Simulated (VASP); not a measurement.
# LaSi2Ir2 (I4/mmm) in VASP: single point with PBEsol

Aim: the single point of LaSi2Ir2 with PBEsol.

Everything below comes from runs of VASP 6.6.1. Logs are shortened: lines on timing, memory, paths and dates and some standing lists are left out, and cuts for length are marked.

## (1) The cell of the first run

Symmetry: I4/mmm, No. 139, tetragonal system. Conventional cell: a = 4.100 Å, b = 4.100 Å, c = 10.242 Å, α = 90.00°, β = 90.00°, γ = 90.00°. Within 4.2 Å of La (site symmetry 4/mmm) lie 10 Si at 3.18 to 3.82 Å and 8 Ir at 3.28 Å and 4 La at 4.10 Å. Within 3.2 Å of Si (site symmetry 4mm) lie 4 Ir at 2.41 Å and 1 Si at 2.60 Å and 4 La at 3.18 Å. Ir (site symmetry -4m2) has 4 Si at 2.41 Å and 4 Ir at 2.90 Å and 4 La at 3.28 Å within 3.3 Å.

## (2) Single point, PBEsol

Contents of INCAR:

```
SYSTEM = LaSi2Ir2
  ALGO = Normal
  EDIFF = 1E-7
  ENCUT = 520
  GGA = PS
  ISIF = 2
  ISMEAR = 0
  LASPH = .TRUE.
  LCHARG = .TRUE.
  LELF = .TRUE.
  LREAL = .FALSE.
  LVHAR = .TRUE.
  LWAVE = .FALSE.
  NBANDS = 26
  NELM = 80
  PREC = Accurate
  SIGMA = 0.1
```

Contents of KPOINTS:

```
k-points
0
G
  6 6 6
  0 0 0
```

Contents of POSCAR:

```
LaSi2Ir2
1.0
   -2.0500621228      2.0500621228      5.1210292667
    2.0500621228     -2.0500621228      5.1210292667
    2.0500621228      2.0500621228     -5.1210292667
La Si Ir
1 2 2
Direct
    0.0000000000      0.0000000000      0.0000000000
    0.3733106227      0.3733106227      0.0000000000
    0.6266893773      0.6266893773      0.0000000000
    0.7500000000      0.2500000000      0.5000000000
    0.2500000000      0.7500000000      0.5000000000
```

Potentials or basis: VASP PAW PBE potentials, release 64 (La, Si, Ir).

Started as:

```
$ cat potpaw_PBE.64/La/POTCAR potpaw_PBE.64/Si/POTCAR potpaw_PBE.64/Ir/POTCAR > POTCAR
$ mpirun -np 1 vasp_std > vasp.out
```

OUTCAR:

```text
SYSTEM = LaSi2Ir2
   EDIFF = 1E-7
   ENCUT = 520
   GGA = PS
   ISIF = 2
   ISMEAR = 0
   LASPH = .TRUE.
   LREAL = .FALSE.
   NELM = 80
   PREC = Accurate

 ion  position               nearest neighbor table
   1  0.000  0.000  0.000-   3 3.18   3 3.18   3 3.18   3 3.18   2 3.18   2 3.18   2 3.18   2 3.18
                             5 3.28   4 3.28   5 3.28   4 3.28   4 3.28   4 3.28   5 3.28   5 3.28
   2  0.373  0.373  0.000-   4 2.41   5 2.41   5 2.41   4 2.41   3 2.60   1 3.18   1 3.18   1 3.18
                             1 3.18
   3  0.627  0.627  0.000-   5 2.41   4 2.41   4 2.41   5 2.41   2 2.60   1 3.18   1 3.18   1 3.18
                             1 3.18
   4  0.750  0.250  0.500-   2 2.41   2 2.41   3 2.41   3 2.41   5 2.90   5 2.90   5 2.90   5 2.90
                             1 3.28   1 3.28   1 3.28   1 3.28
   5  0.250  0.750  0.500-   2 2.41   2 2.41   3 2.41   3 2.41   4 2.90   4 2.90   4 2.90   4 2.90
                             1 3.28   1 3.28   1 3.28   1 3.28

  LATTYP: Found a body centered tetragonal cell.
 ALAT       =     4.1001242456
 C/A-ratio  =     2.4979873584

  Lattice vectors:

 A1 = (  -2.0500621228,   2.0500621228,   5.1210292667)
 A2 = (   2.0500621228,  -2.0500621228,   5.1210292667)
 A3 = (   2.0500621228,   2.0500621228,  -5.1210292667)

Analysis of symmetry for initial positions (statically):
=====================================================================
 Subroutine PRICEL returns:
 Original cell was already a primitive cell.

 Routine SETGRP: Setting up the symmetry group for a
 body centered tetragonal supercell.

 Subroutine GETGRP returns: Found 16 space group operations
 (whereof 16 operations were pure point group operations)
 out of a pool of 16 trial point group operations.

The static configuration has the point symmetry D_4h.

Analysis of symmetry for dynamics (positions and initial velocities):
=====================================================================
 Subroutine PRICEL returns:
 Original cell was already a primitive cell.

 Routine SETGRP: Setting up the symmetry group for a
 body centered tetragonal supercell.

 Subroutine GETGRP returns: Found 16 space group operations
 (whereof 16 operations were pure point group operations)
 out of a pool of 16 trial point group operations.

The dynamic configuration has the point symmetry D_4h.

 Subroutine INISYM returns: Found 16 space group operations
 (whereof 16 operations are pure point group operations),
 and found     1 'primitive' translations

----------------------------------------------------------------------------------------

                                     Primitive cell

  volume of cell :      86.0897

  direct lattice vectors                    reciprocal lattice vectors
    -2.050062123  2.050062123  5.121029267     0.000000000  0.243895048  0.097636622
     2.050062123 -2.050062123  5.121029267     0.243895048  0.000000000  0.097636622
     2.050062123  2.050062123 -5.121029267     0.243895048  0.243895048  0.000000000

  length of vectors
     5.884764240  5.884764240  5.884764240     0.262712208  0.262712208  0.344919685

  position of ions in fractional coordinates (direct lattice)
     0.000000000  0.000000000  0.000000000
     0.373310623  0.373310623  0.000000000
     0.626689377  0.626689377  0.000000000
     0.750000000  0.250000000  0.500000000
     0.250000000  0.750000000  0.500000000

  ion indices of the primitive-cell ions
   primitive index   ion index
                 1           1
                 2           2
                 3           3
                 4           4
                 5           5

----------------------------------------------------------------------------------------

 KPOINTS: k-points

Automatic generation of k-mesh.
 Grid dimensions read from file:
 generate k-points for:    6    6    6

 Generating k-lattice:

  Cartesian coordinates                     Fractional coordinates (reciprocal lattice)
     0.000000000  0.040649175  0.016272770     0.166666667  0.000000000 -0.000000000
     0.040649175  0.000000000  0.016272770     0.000000000  0.166666667 -0.000000000
     0.040649175  0.040649175  0.000000000     0.000000000  0.000000000  0.166666667

  Length of vectors
     0.043785368  0.043785368  0.057486614

  Shift w.r.t. Gamma in fractional coordinates (k-lattice)
     0.000000000  0.000000000  0.000000000

 Subroutine IBZKPT returns following result:
 ===========================================

 Found     30 irreducible k-points:

 Following reciprocal coordinates:
            Coordinates               Weight
  0.000000  0.000000  0.000000      1.000000
  0.166667  0.000000 -0.000000      8.000000
  0.333333  0.000000  0.000000      8.000000
  0.500000 -0.000000  0.000000      4.000000
  0.166667  0.166667 -0.000000      8.000000
  0.333333  0.166667 -0.000000     16.000000
[... 16 lines left out ...]
 -0.333333 -0.333333  0.166667      8.000000
 -0.166667 -0.333333  0.166667      8.000000
 [... further k-points ...]
   k-points           NKPTS =     30   k-points in BZ     NKDIM =     30   number of bands    NBANDS=     26
   number of dos      NEDOS =    301   number of ions     NIONS =      5
   total plane-waves  NPLWV = 110592
   dimension x,y,z NGX =    48 NGY =   48 NGZ =   48
   dimension x,y,z NGXF=    96 NGYF=   96 NGZF=   96
   ions per type =               1   2   2
   NGX,Y,Z   is equivalent  to a cutoff of  13.56, 13.56, 13.56 a.u.
   NGXF,Y,Z  is equivalent  to a cutoff of  27.12, 27.12, 27.12 a.u.
 SYSTEM =  LaSi2Ir2
   PREC   = accura    normal or accurate (medium, high low for compatibility)
   ISTART =      0    job   : 0-new  1-cont  2-samecut
   ICHARG =      2    charge: 1-file 2-atom 10-const
   ISPIN  =      1    spin polarized calculation?
   LNONCOLLINEAR =      F non collinear calculations
   LSORBIT =      F    spin-orbit coupling
   LASPH  =      T    aspherical Exc in radial PAW
   ENCUT  =  520.0 eV  38.22 Ry    6.18 a.u.  10.94 10.94 10.94*2*pi/ulx,y,z
   NELM   =     80;   NELMIN=  2; NELMDL= -5     # of ELM steps
   EDIFF  = 0.1E-06   stopping-criterion for ELM
   LREAL  =      F    real-space projection
   EDIFFG = 0.1E-05   stopping-criterion for IOM
   NSW    =      0    number of steps for IOM
   IBRION =     -1    ionic relax: 0-MD 1-quasi-New 2-CG
   NFREE  =      0    steps in history (QN), initial steepest desc. (CG)
   ISIF   =      2    stress and relaxation
   ISYM   =      2    0-nonsym 1-usesym 2-fastsym
   POTIM  = 0.5000    time-step for ionic-motion
   TEBEG  =    0.0;   TEEND  =   0.0 temperature during run
   PSTRESS=    0.0 pullay stress
   NELECT =      37.0000    total number of electrons
   NUPDOWN=      -1.0000    fix difference up-down
   EMIN   =  10.00;   EMAX   =-10.00  energy-range for DOS
   EFERMI =   0.00;   METHOD = LEGACY
   ISMEAR =     0;   SIGMA  =   0.10  broadening in eV -4-tet -1-fermi 0-gaus
   EFERMI_NEDOS =   21; number of points for ismear=-14 and -15
   IALGO  =     38    algorithm
   IMIX   =      4    mixing-type and parameters
     AMIX     =   0.40;   BMIX     =  1.00
     AMIX_MAG =   1.60;   BMIX_MAG =  1.00
  volume/ion in A,a.u.               =      17.22       116.19
  Fermi-wavevector in a.u.,A,eV,Ry     =   1.235449  2.334661 20.767053  1.526335
  Thomas-Fermi vector in A             =   2.370098
   LORBIT       =      0    0 simple, 1 ext, 2 COOP (PROOUT), +10 PAW based schemes
   GGA     = PS    functional components
   LHFCALC =     F    Hartree Fock is set to
   AEXX    =    0.0000 exact exchange contribution
   IVDW    =     0    specifies the selected vdW correction
   LEPSILON=     F    determine dielectric tensor
   LRPA    =     F    only Hartree local field effects (RPA)
 non-spin polarized calculation
 Gauss-broadening in eV      SIGMA  =   0.10
  energy-cutoff  :      520.00
  volume of cell :       86.09
 maximum number of plane-waves:      2342
 NGX is ok and might be reduce to    48
   NGX = 21   NGY = 21   NGZ = 21

 number of electron      37.0000001 magnetization

 Free energy of the ion-electron system (eV)
  ---------------------------------------------------
  ext. energy  EPLUGINS =         0.00000000
  ---------------------------------------------------
  free energy    TOTEN  =       -41.89281544 eV

  energy without entropy =      -41.88071863  energy(sigma->0) =      -41.88676703

 E-fermi :   9.9642     XC(G=0): -11.9700

 val. band max:        9.9404619227   @ k =  -0.3333  -0.3333   0.1667
 cond. band min:       9.9684517849   @ k =  -0.1667   0.3333   0.1667
 fundamental gap:      0.0279898622
 Fermi energy:         9.9641554328

 k-point     1 :       0.0000    0.0000    0.0000
  band No.  band energies     occupation
      1     -22.1333      2.00000
      2      -6.0811      2.00000
      3      -5.8872      2.00000
      4      -5.8872      2.00000
      5      -1.5016      2.00000
      6       1.3207      2.00000
[... 18 lines left out ...]
     25      12.7644      0.00000
     26      12.9455      0.00000

 k-point     2 :       0.1667    0.0000   -0.0000
  band No.  band energies     occupation
      1     -22.1255      2.00000
      2      -6.0867      2.00000
      3      -6.0450      2.00000
      4      -5.8683      2.00000
      5      -1.0965      2.00000
      6       1.3371      2.00000
[... 18 lines left out ...]
     25      12.8183      0.00000
     26      12.9102      0.00000

 k-point     3 :       0.3333    0.0000    0.0000
  band No.  band energies     occupation
      1     -22.1099      2.00000
      2      -6.3425      2.00000
      3      -6.0677      2.00000
      4      -5.8301      2.00000
      5      -0.1589      2.00000
      6       1.2568      2.00000
[... 572 lines left out ...]
 k-point    23 :      -0.3333   -0.3333    0.1667
  band No.  band energies     occupation
      1     -22.1160      2.00000
      2      -6.1718      2.00000
      3      -6.0278      2.00000
      4      -5.9837      2.00000
      5      -0.2806      2.00000
      6       0.8091      2.00000
[... 18 lines left out ...]
     25      12.6804      0.00000
     26      12.7940      0.00000

 k-point    24 :      -0.1667   -0.3333    0.1667
  band No.  band energies     occupation
      1     -22.1239      2.00000
      2      -6.1652      2.00000
      3      -6.0332      2.00000
      4      -5.8617      2.00000
      5      -0.7451      2.00000
      6       0.9301      2.00000
[... 18 lines left out ...]
     25      12.7311      0.00000
     26      12.9026      0.00000

 [... further k-points ...]
[... 5 lines left out ...]
  --------------------------------------------------------------------------------------
  -------------------------------------------------------------------------------------
  Total        0.2308852      0.2308852      0.0684747      0.0000000      0.0000000      0.0000000
  in kB        4.2969008      4.2969008      1.2743515      0.0000000      0.0000000      0.0000000
  external PRESSURE =       3.2893843 kB  Pullay stress =       0.0000000 kB

 VOLUME and BASIS-vectors are now :
 -----------------------------------------------------------------------------
  energy-cutoff  :      520.00
  volume of cell :       86.09
      direct lattice vectors                 reciprocal lattice vectors
    -2.050062123  2.050062123  5.121029267     0.000000000  0.243895048  0.097636622
     2.050062123 -2.050062123  5.121029267     0.243895048  0.000000000  0.097636622
     2.050062123  2.050062123 -5.121029267     0.243895048  0.243895048  0.000000000

 POSITION                                       TOTAL-FORCE (eV/Angst)
 -----------------------------------------------------------------------------------
      0.00000      0.00000      0.00000        -0.000000     -0.000000      0.000000
      0.00000      0.00000      3.82347        -0.000000     -0.000000      0.067588
      0.00000      0.00000      6.41859         0.000000      0.000000     -0.067588
      0.00000      2.05006      2.56051        -0.000000     -0.000000      0.000000
      2.05006      0.00000      2.56051        -0.000000     -0.000000      0.000000
 -----------------------------------------------------------------------------------
    total drift:                               -0.000000     -0.000000      0.000000

  FREE ENERGIE OF THE ION-ELECTRON SYSTEM (eV)
  ---------------------------------------------------
  free  energy   TOTEN  =       -41.8928154354 eV

  energy  without entropy=      -41.8807186295  energy(sigma->0) =      -41.88676703
```

It took 2.5 min on 1 thread of AMD EPYC 9R45 (Zen 5), shared host; peak memory 0.36 GiB.

Results:

```yaml
Free_energy: -41.8928 eV
Pressure: 0.3 GPa
Largest_force: 0.068 eV/Å
Band_gap_on_the_k_mesh: zero (an odd number of electrons rules out a gap without spin polarisation)
```

Forces in eV/Å, atoms in the order of the input:
```
La   0.000  0.000  0.000
Si   0.000  0.000  0.068
Si   0.000  0.000 -0.068
Ir   0.000  0.000  0.000
Ir   0.000  0.000  0.000
```

Stress tensor (GPa, compression positive):
```
0.43 0.00 0.00
0.00 0.43 0.00
0.00 0.00 0.13
```

Caveat: the PAW data sets were made with another functional, which shifts forces and pressure a little; spin-orbit coupling is left out, which moves the levels of the heavy elements.

The gap in the log of VASP goes by the Fermi energy; the results here count the filled bands.